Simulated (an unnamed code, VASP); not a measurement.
**Ga2CoO4: VASP beside the unnamed code**

Aim: how closely do two programs agree when they are given the same cell, functional and k mesh? The cell is taken from a series of runs on this material, whose earlier steps may have relaxed, scaled, displaced or heated it; both programs get it as it stands.

Method: plane waves, with VASP 6.6.1 beside it; r2SCAN with rVV10, in the unnamed code.

In doubt: warnings of the run leave room for a lower electronic state, so energies may not be the lowest and differences between runs may mislead.

## (1) The starting structure

It takes space group Fd-3m (No. 227, cubic). Conventional cell: a = 8.349 Å, b = 8.349 Å, c = 8.349 Å, α = 90.00°, β = 90.00°, γ = 90.00°. Nearest to Ga lie 6 O at 2.00 Å. Co has 4 O at 1.97 Å nearest. Nearest to O lie 1 Co at 1.97 Å and 3 Ga at 2.00 Å. Farther neighbours and most contacts between anions are not listed.

## (2) the unnamed code: relaxation of cell and atoms, r2SCAN with rVV10

The unnamed code runs on its default PAW (the set named soft_2) files.

The relaxed volume is the usual yardstick between codes: in a stiff, nearly cubic crystal its relative difference is about their pressure difference at one cell divided by the bulk modulus.

Input file input.yaml:

```yaml
crystal:
  lattice:
    - [0.0, 4.1743957729, 4.1743957729]
    - [4.1743957729, 0.0, 4.1743957729]
    - [4.1743957729, 4.1743957729, 0.0]
  atoms:
    - { symbol: Ga, position: [0.125, 0.625, 0.625] }
    - { symbol: Ga, position: [0.625, 0.625, 0.625] }
    - { symbol: Ga, position: [0.625, 0.125, 0.625] }
    - { symbol: Ga, position: [0.625, 0.625, 0.125] }
    - { symbol: Co, position: [0.25, 0.25, 0.25], spin: 3.0 }
    - { symbol: Co, position: [0.0, 0.0, 0.0], spin: 3.0 }
    - { symbol: O, position: [0.86350514, 0.40948459, 0.86350514] }
    - { symbol: O, position: [0.38649486, 0.38649486, 0.38649486] }
    - { symbol: O, position: [0.84051541, 0.38649486, 0.38649486] }
    - { symbol: O, position: [0.38649486, 0.38649486, 0.84051541] }
    - { symbol: O, position: [0.86350514, 0.86350514, 0.40948459] }
    - { symbol: O, position: [0.40948459, 0.86350514, 0.86350514] }
    - { symbol: O, position: [0.38649486, 0.84051541, 0.38649486] }
    - { symbol: O, position: [0.86350514, 0.86350514, 0.86350514] }
kpoints:
  mp_grid: { grid: [6, 6, 6] }
hamiltonian:
  xc: r2scan
  dispersion: rvv10
scf:
  occupations: { method: gaussian, width: 0.02 }
output:
  forces: true
  stress: true
  eigenvalues: true
  populations: true
magnetization:
  spin_polarized: true
relax:
  adjacent_minimum: "off"
  f_tol: 0.005
  max_steps: 60
  cell: { stress_tol: 0.03 }
```

The run is started by

```console
$ dft run input.yaml --threads 4 --pin off --max-ram 16384MiB --backend cpu --events-out ev --progress --plain --runs-dir out
```

Numbers of over 12 decimals in the logs are rounded to 6 here.

The program printed:

```text
Engine: dft, aarch64-unknown-linux-gnu
Pseudopotentials: kind: paw
Pseudopotential: Ga, paw, valence charge 13, recommended cutoff 500 eV (meta_gga), Ga.paw
Pseudopotential: Co, paw, valence charge 17, recommended cutoff 500 eV (meta_gga), Co.paw
Pseudopotential: O, paw, valence charge 6, recommended cutoff 500 eV (meta_gga), O.paw
Functional definition: r2SCAN+rVV10
  parameter k0 = 0.174
  parameter k1 = 0.065
  parameter a1 = 4.9479
  exchange = r2scan_x(k0 = k0, k1 = k1, a1 = a1)
  correlation = r2scan_c + rvv10(11.95, 0.0093)
Crystal: 14 atoms, lattice volume = 145.483 Å³
Basis set: ecut = 500 eV, 3695 PW (Γ), exchange–correlation on 200×200×200 points (64 copies of the dense FFT grid, shifted against one another)
Bands: 84, of which v1, the nominal top of the filled ones, is band 67 counted from 1 (66 counted from 0)
Symmetry: 48 space group operations
Space group: Fd-3m (ITA 227), of the structure as read, at distance tolerance 5.3e-5 Å
Magnetic group: BNS 227.128 (UNI 1630), of the structure as read, at distance tolerance 5.3e-5 Å
k-points: 16 of 216
Non-local potential: Ga, projectors of the file, l = 0: 2, l = 1: 2, l = 2: 3, l = 3: 1
Non-local potential: Co, projectors of the file, l = 0: 3, l = 1: 2, l = 2: 3, l = 3: 1
Non-local potential: O, projectors of the file, l = 0: 2, l = 1: 2, l = 2: 1
PAW form: soft (Blöchl's): semilocal exchange-correlation on the pseudo side does not see the compensation charge
rVV10 density: all electrons in the spheres
PAW frozen core: Ga, regenerated for the run's functional (the file was generated under x = pbe(κ = 0.804, μ = 0.219515), c = pbe(β = 0.066725))
PAW frozen core: Co, regenerated for the run's functional (the file was generated under x = pbe(κ = 0.804, μ = 0.219515), c = pbe(β = 0.066725))
PAW frozen core: O, regenerated for the run's functional (the file was generated under x = pbe(κ = 0.804, μ = 0.219515), c = pbe(β = 0.066725))
PAW one-centre angular grid: Ga, 590 points (default); XC on 160 Gauss nodes
PAW one-centre angular grid: Co, 590 points (default); XC on 160 Gauss nodes
PAW one-centre angular grid: O, 302 points (default); XC on 160 Gauss nodes
Initial density: superposition of atomic densities (chi_scale 0.1, normalization cell, long waves kept (reshape's long-wave potential 0.05 eV rms))
Starting moments: Σ|m| = 6 μB on 2 of 14 sites
Initial wavefunctions: pseudopotential atomic-orbital guess
Functional: x = r2scan, c = r2scan + rvv10(b = 11.95, C = 0.0093); τ floored in thin density (d = 2e-4 eV/Å³)
SCF iter   1: F=—  HF=-29968.165068 eV  |F-HF|=—  |Δ(HF+E_count)|=         —  Δρ=8.25e-2 (↑7.02e-2 ↓8.25e-2)  dr2=1.83e1  dr2_τ=1.67e-1  dr2_m=6.30e-1  M=6.000 μB ∫|m|=6.004 μB  β_m=1.00  ethr=3.10e-3  ⟨swp⟩=6.0  Hψ=8806  notcnv=0  defer=36
Mixer restart at iter 1: flushing history
preconditioner: auto → Resta (q_TF=auto, 2.691 Å⁻¹)  ε∞=4.8  [insulator: Δε(μ)=0.201 eV  Ē_g=17.252 eV  σ=0.020 eV  W_gap=1.00  n_scr=58 (ndim 8)  ℏωp=33.4 eV  f_vac=0.000  D(μ)=0.00/eV (n_scr^D=0)  ε∞_Penn≈4.8]
spin=Collinear: Resta preconditioning applied to the charge; magnetization (m = ρ↑ − ρ↓) channel mixes plain (no charge-response kernel on spin).
SCF iter   2: F=—  HF=-29968.497897 eV  |F-HF|=—  |Δ(HF+E_count)|=   3.33e-1  Δρ=4.11e-2 (↑4.10e-2 ↓4.11e-2)  dr2=5.39e0  dr2_τ=9.02e-2  dr2_m=2.77e-2  M=6.000 μB ∫|m|=6.062 μB  β_m=1.00  ethr=3.10e-3  ⟨swp⟩=3.0  Hψ=5684  notcnv=0  defer=321  κ⁻¹=1.0e0(r=1)
SCF iter   3: F=—  HF=-29969.089834 eV  |F-HF|=—  |Δ(HF+E_count)|=   5.92e-1  Δρ=2.22e-2 (↑2.22e-2 ↓2.04e-2)  dr2=1.24e0  dr2_τ=1.73e-2  dr2_m=1.63e-2  M=6.000 μB ∫|m|=6.083 μB  β_m=1.00  ethr=3.10e-3  ⟨swp⟩=2.9  Hψ=4817  notcnv=0  defer=321  κ⁻¹=7.3e-2(r=2)
SCF iter   4: F=—  HF=-29969.193248 eV  |F-HF|=—  |Δ(HF+E_count)|=   1.03e-1  Δρ=9.84e-3 (↑9.84e-3 ↓9.78e-3)  dr2=2.58e-1  dr2_τ=6.85e-3  dr2_m=2.72e-4  M=6.000 μB ∫|m|=6.067 μB  β_m=1.00  ethr=9.22e-4  ⟨swp⟩=2.6  Hψ=3865  notcnv=0  defer=319  κ⁻¹=1.9e-2(r=3)
SCF iter   5: F=—  HF=-29969.214684 eV  |F-HF|=—  |Δ(HF+E_count)|=         —  Δρ=4.79e-3 (↑3.80e-3 ↓4.79e-3)  dr2=5.37e-2  dr2_τ=1.37e-3  dr2_m=7.89e-4  M=6.000 μB ∫|m|=6.054 μB  β_m=1.00  ethr=1.93e-4  ⟨swp⟩=2.7  Hψ=5274  notcnv=0  defer=319
Mixer restart at iter 5: flushing history
SCF iter   6: F=—  HF=-29969.227332 eV  |F-HF|=—  |Δ(HF+E_count)|=   1.26e-2  Δρ=3.43e-3 (↑3.25e-3 ↓3.43e-3)  dr2=3.57e-2  dr2_τ=9.37e-4  dr2_m=2.53e-5  M=6.000 μB ∫|m|=6.055 μB  β_m=1.00  ethr=4.01e-5  ⟨swp⟩=2.0  Hψ=2991  notcnv=0  defer=319  κ⁻¹=1.0e0(r=1)
SCF iter   7: F=—  HF=-29969.239484 eV  |F-HF|=—  |Δ(HF+E_count)|=   1.22e-2  Δρ=1.04e-3 (↑1.04e-3 ↓9.21e-4)  dr2=5.54e-3  dr2_τ=1.01e-4  dr2_m=1.32e-5  M=6.000 μB ∫|m|=6.054 μB  β_m=1.00  ethr=2.67e-5  ⟨swp⟩=2.4  Hψ=5077  notcnv=0  defer=319  κ⁻¹=5.7e-2(r=2)
[...]
SCF converged after 11 iterations
Stability not checked: this state was not tested for a lower state beside it, because the mixer in use, unlike msr1, does not test its closes by its own steps (another_mixer; see scf.mixing.algorithm and scf.lower_state_search)
Magnetization: 6.0000 μB (70.0000 up, 64.0000 down)
Absolute magnetization: 6.0456 μB (∫|ρ↑−ρ↓|, with the PAW one-centre terms)
Spin contamination: 0.0106 ħ² per cell (⟨S²⟩ above its minimum at these occupations)
Per-site moments (μB) at R_I (Å): [(0.00399123, 0.819780), (0.00399123, 0.819780), (0.00399123, 0.819780), (0.00399123, 0.819780), (2.452350, 0.812047), (2.452350, 0.812047), (0.058577, 0.812047), (0.058577, 0.812047), (0.058577, 0.812047), (0.058577, 0.812047), (0.058577, 0.812047), (0.058577, 0.812047), (0.058577, 0.812047), (0.058577, 0.812047)]
Free energy (F): -29969.251881 eV
Harris-Foulkes:  -29969.251881 eV  (|F-HF|=1.82e-11)
Internal energy: -29969.251881 eV  (E = F + TS)
E sigma→0 (E₀):  -29969.251881 eV
Fermi energy:    11.324409 eV
--- Per-component energies (eV) ---
  E_band       = -859.060736
  E_kinetic    = 2767.465321
  E_local      = -16471.869524  (includes V_loc(G=0)·N_el)
  E_nonlocal   = 3064.120803
  E_hartree    = 7153.052140
  E_xc         = -1130.887027
  E_vxc        = -1519.979142  (∫ρ·V_xc dr)
  E_paw        = -12397.681445  (= ΣΔE_a)
  E_vpaw       = -3097.861085  (= ΣTr[D̂ρ^β])
  E_aug_tail   = 0.006173  (compensation charges beyond the density's cutoff)
  E_vtau       = 92.952632  (kinetic-family band-sum trace: ∫τ·v_τ [+ j·A + Jᵃ·Aᵃ] dr)
  E_ewald      = -12950.000103
  E_core_change = -3.458219  (= ΣΔE_core)
  E_smearing   = -0.000000  (= −TS)
  E_closure    = 0.000000  (closes the sum)
  Σ components = -29969.251881   (vs F -29969.251881, Δ=0.00e0)
--- Forces (eV/Å), atoms counted from 1 ---
  atom   1  Ga     0.00000000    -0.00000000     0.00000000
  atom   2  Ga     0.00000000    -0.00000000    -0.00000000
  atom   3  Ga     0.00000000    -0.00000000     0.00000000
  atom   4  Ga     0.00000000    -0.00000000     0.00000000
  atom   5  Co    -0.00000000    -0.00000000     0.00000000
  atom   6  Co     0.00000000     0.00000000     0.00000000
  atom   7  O     -0.00115293     0.00115293    -0.00115293
  atom   8  O     -0.00115293    -0.00115293    -0.00115293
  atom   9  O     -0.00115293     0.00115293     0.00115293
  atom  10  O      0.00115293     0.00115293    -0.00115293
  atom  11  O     -0.00115293    -0.00115293     0.00115293
  atom  12  O      0.00115293    -0.00115293    -0.00115293
  atom  13  O      0.00115293    -0.00115293     0.00115293
  atom  14  O      0.00115293     0.00115293     0.00115293
  max |Σ_I F_I| component: 2.34e-17 eV/Å
--- Stress (GPa, compression-positive) ---
        0.021184      -0.000000      -0.000000
       -0.000000       0.021184      -0.000000
       -0.000000      -0.000000       0.021184
  P = ⅓ Tr σ = 0.0212 GPa (0.212 kbar)
--- Band table (eV; the first three rows and the last of 32) ---
  k-point 0 ↑: bands = [... 63 lower, 9.2563, 9.2621, 9.2621, 9.2621, 9.4511, 9.4511, 9.4511, 12.0694, ... 13 higher]
  k-point 1 ↑: bands = [... 63 lower, 9.1692, 9.2182, 9.2182, 9.2575, 9.2575, 9.4471, 9.4471, 12.6302, ... 13 higher]
  k-point 2 ↑: bands = [... 63 lower, 8.8941, 9.1385, 9.1385, 9.2261, 9.2261, 9.4422, 9.4422, 13.7764, ... 13 higher]
  k-point 15 ↓: bands = [... 63 lower, 10.5053, 12.7469, 12.7469, 12.9872, 12.9872, 13.3234, 13.3234, 16.1257, ... 13 higher]
--- Relaxed structure (3 steps of the walk, 3 accepted, 1 SCFs on fresh bases) ---
  F+E_penalty+E_count = -29969.25188100 eV   max|allowed force component| = 1.153e-3 eV/Å   (the final SCF, on the basis selected at the relaxed cell)
  cell:  # Å, volume = 143.8709 Å³
    - [0, 4.158924, 4.158924]
    - [4.158924, 0, 4.158924]
    - [4.158924, 4.158924, 0]
  atoms:
    - { symbol: Ga, position: [0.125000, 0.625000, 0.625000] }
    - { symbol: Ga, position: [0.625000, 0.625000, 0.625000] }
    - { symbol: Ga, position: [0.625000, 0.125000, 0.625000] }
    - { symbol: Ga, position: [0.625000, 0.625000, 0.125000] }
    - { symbol: Co, position: [0.25, 0.25, 0.25] }
    - { symbol: Co, position: [0, 0, 0] }
    - { symbol: O, position: [0.863358, 0.409927, 0.863358] }
    - { symbol: O, position: [0.386642, 0.386642, 0.386642] }
    - { symbol: O, position: [0.840073, 0.386642, 0.386642] }
    - { symbol: O, position: [0.386642, 0.386642, 0.840073] }
    - { symbol: O, position: [0.863358, 0.863358, 0.409927] }
    - { symbol: O, position: [0.409927, 0.863358, 0.863358] }
    - { symbol: O, position: [0.386642, 0.840073, 0.386642] }
    - { symbol: O, position: [0.863358, 0.863358, 0.863358] }
--- Löwdin populations: 14 sites ---
  site symbol       q [e]    m [muB]
     0     Ga     11.9733     0.0015
     1     Ga     11.9733     0.0015
     2     Ga     11.9733     0.0015
     3     Ga     11.9733     0.0015
     4     Co     15.7076     2.6386
     5     Co     15.7076     2.6386
     6      O      6.7702     0.0823
     7      O      6.7702     0.0823
     8      O      6.7702     0.0823
     9      O      6.7702     0.0823
    10      O      6.7702     0.0823
    11      O      6.7702     0.0823
    12      O      6.7702     0.0823
    13      O      6.7702     0.0823
  spilling = 0.003953 (of n_electrons = 134.000000)
```

It took 2.4 min on 4 threads of Arm Neoverse N1, shared host; peak memory 1.5 GiB.

[end of part 1 of 3]

[Lines on the potential files, build, host, timing and source positions are cut from VASP's logs without a mark.]

[Logs are printed without paths, hosts, clocks, repeated set-up lines and the standing remarks that a program may print on its own settings, such as how far it seeks lower states.]

[Hosts, paths, dates, database ids (printed as entryN), source tags and the programs' standing remarks are cut or masked in the printed files.]

[VASP runs that did not converge can be left out without a line of their own.]
